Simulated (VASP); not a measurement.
The cell holds one Au (fcc) (111) slab, with vacuum along c, ions free to move until forces fall under 0.03 eV/Å, no reconstruction beyond this cell, dipole correction on.

Consider the following.

```
Au
1.0
    2.88564     0.00000     0.00000
   -1.44282     2.49904     0.00000
    0.00000     0.00000    24.42783
Au
4
Direct
  0.00000   0.00000   0.35529
  0.66667   0.33333   0.45220
  0.33333   0.66667   0.54780
  0.00000   0.00000   0.64471
```

All values below come from PBEsol GGA, VASP's PBE PAW potentials (set 64) (plane waves; VASP). Settings: 400 eV cut-off, 11×11×1 Γ-centred mesh, first-order Methfessel-Paxton smearing of 0.10 eV, potentials Au.

Slab and bulk use different k-meshes, so the surface energy is good to a few per cent at best. Unless said otherwise, spin-orbit coupling is left out, though it shifts the bands of the heavy elements here.

The surface energy is 0.96 J/m^2 and the work function is 5.41 eV. The band gap (on the k-mesh) is none (metal, semimetal or under 0.01 eV).

Measured: work function 5.33 eV (computed value off by +0.08 eV), as given by Abhirup Patra et al., Proceedings of the National Academy of Sciences (2017), arXiv:1702.08515.

The cell is a thin slab with vacuum, built from Au (fcc): (111) face.
